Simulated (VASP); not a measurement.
# Sr3CdO4 (Pm-3m) in VASP: single point with PBEsol

Aim: the single point of Sr3CdO4 with PBEsol.

All numbers are computed with VASP 6.6.1; they aren't measurements. Logs are shortened: lines on timing, memory, paths and dates and some standing lists are left out, and cuts for length are marked.

## (1) The cell of the first run

Symmetry: Pm-3m, No. 221, cubic system. Conventional cell: a = 5.062 Å, b = 5.062 Å, c = 5.062 Å, α = 90.00°, β = 90.00°, γ = 90.00°. Within 3.3 Å of Sr (site symmetry 4/mmm) lie 6 O at 2.53 Å. Cd (site symmetry m-3m) has 6 O at 2.53 Å within 3.3 Å. O (site symmetry m-3m) has 6 Sr at 2.53 Å within 3.3 Å. Within 3.3 Å of O (site symmetry 4/mmm) lie 4 Sr at 2.53 Å and 2 Cd at 2.53 Å.

## (2) Single point, PBEsol

The input, INCAR:

```
SYSTEM = Sr3CdO4
ALGO     = Normal         ! electronic algorithm
EDIFF    = 1E-6           ! SCF threshold, eV
ENCUT    = 700            ! plane-wave cutoff, eV
GGA      = PS             ! functional
GGA_COMPAT= .False.      
ISIF     = 2              ! what is computed and relaxed
ISMEAR   = 0              ! smearing method
ISYM     = -1           
LASPH    = .True.         ! aspherical terms in the spheres
LCHARG   = .True.         ! write CHGCAR
LELF     = .True.         ! ELF
LREAL    = Auto         
LVHAR    = .True.       
LWAVE    = .False.        ! write WAVECAR
NBANDS   = 80             ! bands
NELM     = 120            ! most SCF steps
PREC     = Accurate       ! precision mode
SIGMA    = 0.1            ! smearing width, eV
```

The input, KPOINTS:

```
explicit points
4
Reciprocal
  0.25000000   0.25000000   0.25000000 2
  0.25000000   0.25000000   0.75000000 2
  0.25000000   0.75000000   0.25000000 2
  0.25000000   0.75000000   0.75000000 2
```

The input, POSCAR:

```
Sr3CdO4
1.0
   -5.0623788400      5.0623788400      0.0000000000
    0.0000000000      5.0623788400     -5.0623788400
   -5.0623788400      0.0000000000     -5.0623788400
Sr Cd O
6 2 8
Direct
    0.5000000000      0.5000000000      0.0000000000
    0.0000000000      0.0000000000      0.5000000000
    0.5000000000      0.0000000000      0.0000000000
    0.0000000000      0.5000000000      0.5000000000
    0.0000000000      0.5000000000      0.0000000000
    0.5000000000      0.0000000000      0.5000000000
    0.5000000000      0.5000000000      0.5000000000
    0.0000000000      0.0000000000      0.0000000000
    0.7500000000      0.7500000000      0.7500000000
    0.2500000000      0.2500000000      0.2500000000
    0.2500000000      0.7500000000      0.2500000000
    0.7500000000      0.2500000000      0.7500000000
    0.7500000000      0.7500000000      0.2500000000
    0.2500000000      0.2500000000      0.7500000000
    0.7500000000      0.2500000000      0.2500000000
    0.2500000000      0.7500000000      0.7500000000
```

Potentials or basis: VASP PAW PBE potentials, release 64 (Sr_sv, Cd, O).

On the command line:

```
$ cat potpaw_PBE.64/Sr_sv/POTCAR potpaw_PBE.64/Cd/POTCAR potpaw_PBE.64/O/POTCAR > POTCAR
$ mpirun -np 1 vasp_std > vasp.out
```

OUTCAR:

```text
SYSTEM = Sr3CdO4
   EDIFF = 1E-6
   ENCUT = 700
   GGA = PS
   ISIF = 2
   ISMEAR = 0
   ISYM = -1
   LASPH = .True.
   LREAL = Auto
   NELM = 120
   PREC = Accurate

 ion  position               nearest neighbor table
   1  0.500  0.500  0.000-   9 2.53  10 2.53  11 2.53  12 2.53  15 2.53  16 2.53   3 3.58   5 3.58
                             7 3.58   4 3.58   6 3.58   7 3.58   3 3.58   6 3.58   8 3.58   4 3.58
   2  0.000  0.000  0.500-   9 2.53  10 2.53  11 2.53  12 2.53  15 2.53  16 2.53   4 3.58   6 3.58
                             8 3.58   3 3.58   5 3.58   8 3.58   4 3.58   5 3.58   7 3.58   3 3.58
   3  0.500  0.000  0.000-   9 2.53  10 2.53  11 2.53  12 2.53  13 2.53  14 2.53   1 3.58   6 3.58
                             8 3.58   2 3.58   6 3.58   7 3.58   1 3.58   5 3.58   7 3.58   2 3.58
   4  0.000  0.500  0.500-   9 2.53  10 2.53  11 2.53  12 2.53  13 2.53  14 2.53   2 3.58   5 3.58
                             7 3.58   1 3.58   5 3.58   8 3.58   2 3.58   6 3.58   8 3.58   1 3.58
   5  0.000  0.500  0.000-   9 2.53  10 2.53  13 2.53  14 2.53  15 2.53  16 2.53   1 3.58   4 3.58
                             8 3.58   2 3.58   4 3.58   7 3.58   2 3.58   3 3.58   8 3.58   1 3.58
   6  0.500  0.000  0.500-   9 2.53  10 2.53  13 2.53  14 2.53  15 2.53  16 2.53   2 3.58   3 3.58
                             7 3.58   1 3.58   3 3.58   8 3.58   1 3.58   4 3.58   7 3.58   2 3.58
   7  0.500  0.500  0.500-  11 2.53  12 2.53  13 2.53  14 2.53  15 2.53  16 2.53   1 3.58   4 3.58
                             6 3.58   1 3.58   3 3.58   5 3.58   2 3.58   3 3.58   6 3.58   2 3.58
   8  0.000  0.000  0.000-  11 2.53  12 2.53  13 2.53  14 2.53  15 2.53  16 2.53   2 3.58   3 3.58
                             5 3.58   2 3.58   4 3.58   6 3.58   1 3.58   4 3.58   5 3.58   1 3.58
   9  0.750  0.750  0.750-   1 2.53   2 2.53   3 2.53   4 2.53   5 2.53   6 2.53
  10  0.250  0.250  0.250-   1 2.53   2 2.53   3 2.53   4 2.53   5 2.53   6 2.53
  11  0.250  0.750  0.250-   1 2.53   2 2.53   3 2.53   4 2.53   7 2.53   8 2.53
  12  0.750  0.250  0.750-   1 2.53   2 2.53   3 2.53   4 2.53   7 2.53   8 2.53
  13  0.750  0.750  0.250-   3 2.53   4 2.53   5 2.53   6 2.53   7 2.53   8 2.53
  14  0.250  0.250  0.750-   3 2.53   4 2.53   5 2.53   6 2.53   7 2.53   8 2.53
  15  0.750  0.250  0.250-   1 2.53   2 2.53   5 2.53   6 2.53   7 2.53   8 2.53
  16  0.250  0.750  0.750-   1 2.53   2 2.53   5 2.53   6 2.53   7 2.53   8 2.53

IMPORTANT INFORMATION: All symmetrisations will be switched off!
NOSYMM: (Re-)initialisation of all symmetry stuff for point group C_1.

----------------------------------------------------------------------------------------

                                     Primitive cell

  volume of cell :     259.4740

  direct lattice vectors                    reciprocal lattice vectors
    -5.062378840  5.062378840  0.000000000    -0.098767796  0.098767796  0.098767796
     0.000000000  5.062378840 -5.062378840     0.098767796  0.098767796 -0.098767796
    -5.062378840  0.000000000 -5.062378840    -0.098767796 -0.098767796 -0.098767796

  length of vectors
     7.159284813  7.159284813  7.159284813     0.171070841  0.171070841  0.171070841

  position of ions in fractional coordinates (direct lattice)
     0.500000000  0.500000000  0.000000000
[... 88 lines left out ...]
  volume/ion in A,a.u.               =      16.22       109.44
  Fermi-wavevector in a.u.,A,eV,Ry     =   1.306877  2.469640 23.237777  1.707928
  Thomas-Fermi vector in A             =   2.437650
   LORBIT       =      0    0 simple, 1 ext, 2 COOP (PROOUT), +10 PAW based schemes
   GGA     = PS    functional components
   LHFCALC =     F    Hartree Fock is set to
   AEXX    =    0.0000 exact exchange contribution
   IVDW    =     0    specifies the selected vdW correction
   LEPSILON=     F    determine dielectric tensor
   LRPA    =     F    only Hartree local field effects (RPA)
 non-spin polarized calculation
 Gauss-broadening in eV      SIGMA  =   0.10
  energy-cutoff  :      700.00
  volume of cell :      259.47
 maximum number of plane-waves:     10918
 NGX is ok and might be reduce to    64
   NGX = 31   NGY = 31   NGZ = 31

 number of electron     131.9999994 magnetization

 Free energy of the ion-electron system (eV)
  ---------------------------------------------------
  ext. energy  EPLUGINS =         0.00000000
  ---------------------------------------------------
  free energy    TOTEN  =       -92.47478269 eV

  energy without entropy =      -92.47478269  energy(sigma->0) =      -92.47478269

 E-fermi :   1.6037     XC(G=0): -10.5663

 val. band max:        1.1507970826   @ k =   0.2500   0.2500   0.2500
 cond. band min:       2.8832784305   @ k =   0.2500   0.2500   0.2500
 fundamental gap:      1.7324813479
 Fermi energy:         1.6037412836

 k-point     1 :       0.2500    0.2500    0.2500
  band No.  band energies     occupation
      1     -30.6048      2.00000
      2     -30.5205      2.00000
      3     -30.4956      2.00000
      4     -30.4956      2.00000
      5     -30.4606      2.00000
      6     -30.4606      2.00000
[... 313 lines left out ...]
     77       7.7388      0.00000
     78       7.8000      0.00000
 [bands above 78 left out]

------------------------ aborting loop because EDIFF is reached ----------------------------------------

  FORCE on cell =-STRESS in cart. coord.  units (eV):
  Direction    XX          YY          ZZ          XY          YZ          ZX
  --------------------------------------------------------------------------------------
  -------------------------------------------------------------------------------------
  Total       -2.8005011     -2.8005189     -2.8004769      0.1190101      0.1190038     -0.1190199
  in kB      -17.2922857    -17.2923957    -17.2921368      0.7348529      0.7348144     -0.7349138
  external PRESSURE =     -17.2922727 kB  Pullay stress =       0.0000000 kB

 VOLUME and BASIS-vectors are now :
 -----------------------------------------------------------------------------
  energy-cutoff  :      700.00
  volume of cell :      259.47
      direct lattice vectors                 reciprocal lattice vectors
    -5.062378840  5.062378840  0.000000000    -0.098767796  0.098767796  0.098767796
     0.000000000  5.062378840 -5.062378840     0.098767796  0.098767796 -0.098767796
    -5.062378840  0.000000000 -5.062378840    -0.098767796 -0.098767796 -0.098767796

 POSITION                                       TOTAL-FORCE (eV/Angst)
 -----------------------------------------------------------------------------------
     -2.53119      5.06238     -2.53119        -0.000008      0.000007     -0.000012
     -2.53119      0.00000     -2.53119         0.000010     -0.000004      0.000011
     -2.53119      2.53119      0.00000         0.000013     -0.000014      0.000002
     -2.53119      2.53119     -5.06238        -0.000008      0.000016     -0.000002
      0.00000      2.53119     -2.53119         0.000006     -0.000011      0.000007
     -5.06238      2.53119     -2.53119        -0.000007      0.000009     -0.000009
[... 8 lines left out ...]
     -5.06238      5.06238     -2.53119        -0.000001     -0.000003     -0.000001
     -5.06238      5.06238     -7.59357         0.000002      0.000001      0.000001
 -----------------------------------------------------------------------------------
    total drift:                               -0.000002      0.000010     -0.000009

  FREE ENERGIE OF THE ION-ELECTRON SYSTEM (eV)
  ---------------------------------------------------
  free  energy   TOTEN  =       -92.4747826886 eV

  energy  without entropy=      -92.4747826885  energy(sigma->0) =      -92.47478269
```

OSZICAR:

```text
N       E                     dE             d eps       ncg     rms          rms(c)
DAV:   1     0.121468233311E+04    0.12147E+04   -0.82260E+04   640   0.203E+03
DAV:   2     0.103080115595E+02   -0.12044E+04   -0.11405E+04   720   0.450E+02
DAV:   3    -0.105227291601E+03   -0.11554E+03   -0.11460E+03   792   0.133E+02
DAV:   4    -0.109901301343E+03   -0.46740E+01   -0.46624E+01   912   0.241E+01
DAV:   5    -0.110095104682E+03   -0.19380E+00   -0.19374E+00   920   0.382E+00    0.486E+01
DAV:   6    -0.933058668387E+02    0.16789E+02   -0.88852E+01   816   0.547E+01    0.551E+01
DAV:   7    -0.932881593235E+02    0.17708E-01   -0.11028E+01   776   0.118E+01    0.350E+01
DAV:   8    -0.929400962825E+02    0.34806E+00   -0.83051E+00   712   0.101E+01    0.589E+00
DAV:   9    -0.924959063750E+02    0.44419E+00   -0.15056E+00   760   0.446E+00    0.268E+00
DAV:  10    -0.924748717532E+02    0.21035E-01   -0.24460E-01   760   0.166E+00    0.650E-01
DAV:  11    -0.924753534540E+02   -0.48170E-03   -0.13075E-02   864   0.407E-01    0.449E-01
DAV:  12    -0.924747047849E+02    0.64867E-03   -0.51024E-03   832   0.253E-01    0.148E-01
DAV:  13    -0.924748400340E+02   -0.13525E-03   -0.16363E-03   800   0.145E-01    0.768E-02
DAV:  14    -0.924747829980E+02    0.57036E-04   -0.36083E-04   760   0.696E-02    0.371E-02
DAV:  15    -0.924747823281E+02    0.66991E-06   -0.37182E-05   808   0.208E-02    0.148E-02
DAV:  16    -0.924747826886E+02   -0.36051E-06   -0.28769E-06   672   0.689E-03
   1 F= -.92474783E+02 E0= -.92474783E+02  d E =-.353077E-10
```

Run time: 9 min. Hardware: 1 thread of Intel Xeon Platinum 8259CL at 2.50GHz (Skylake/Cascade Lake), shared host; peak memory 0.59 GiB.

Results:

| Quantity | Value |
| --- | --- |
| Free energy | -92.4748 eV |
| Pressure | -1.7 GPa |
| Band gap on the k mesh | 1.73 eV |

Levels at points of the mesh, in eV from the valence-band top:
```
           k point  band 62  band 63  band 64  band 65  band 66  band 67  band 68  band 69  band 70  band 71
(0.25, 0.25, 0.25)    -0.15    -0.15    -0.09     0.00     0.00     1.73     4.59     4.66     4.66     4.67
```

Caveat: the PAW data sets were made with another functional, which shifts forces and pressure a little; a shifted mesh leaves out Γ, where band edges can lie. A k mesh can miss the band edges.
